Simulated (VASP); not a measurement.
The system is SnCl.

```
Sn Cl
1.0
     3.49755    0.00000    0.00000
    -1.74877    3.02896    0.00000
     0.00000    0.00000   10.06221
Sn Cl
2 2
Direct
  0.66667 0.33333 0.82051
  0.33333 0.66667 0.32051
  0.66667 0.33333 0.55449
  0.33333 0.66667 0.05449
```

The cell comes from a database or a generator and needn't be the stable form of this composition.

```yaml
Program: VASP 6.6.1
Task: single point
Functional: PBE
Potentials_or_basis: VASP PAW PBE potentials, release 64 (Sn_d, Cl)
Cutoff: 520 eV
k_mesh: 9 × 9 × 3
Occupations: fermi-dirac, width 0.05 eV
Spin: no spin polarisation
```

On this cell: pressure -0.3 GPa; largest force 0.103 eV/Å; band gap on the k mesh none (metal or under the smearing width).

The same run follows on a disturbed copy (atoms moved at random, drawn with an rms of 0.05 Å):

```
Sn Cl
1.0
     3.49755    0.00000    0.00000
    -1.74877    3.02896    0.00000
     0.00000    0.00000   10.06221
Sn Cl
2 2
Direct
  0.65139 0.31952 0.81922
  0.32974 0.66991 0.32070
  0.67937 0.35890 0.55791
  0.32795 0.65886 0.05240
```

Question: What changes?

Answer: The energy (extrapolated to zero smearing) moves by +1.0 meV/atom; pressure -0.2 GPa; largest force 0.256 eV/Å; band gap on the k mesh none (metal or under the smearing width).

Forces on the atoms (eV/Å):
```
Sn   0.007  0.012  0.017
Sn   0.006  0.005 -0.201
Cl  -0.006 -0.014 -0.072
Cl  -0.007 -0.003  0.256
```

Stress tensor (GPa, compression positive):
```
-0.17 -0.01  0.00
-0.01 -0.17 -0.01
 0.00 -0.01 -0.31
```

Of two timed runs behind this (PBE single point; inputs of 4 atoms), the shorter needed 67 s of wall time and the longer 8.7 min, on one MPI rank of Intel Xeon Platinum 8488C (Sapphire Rapids). Launch command: `mpirun -np 1 vasp_std > vasp.out`. The hosts were shared, so the times are rough.
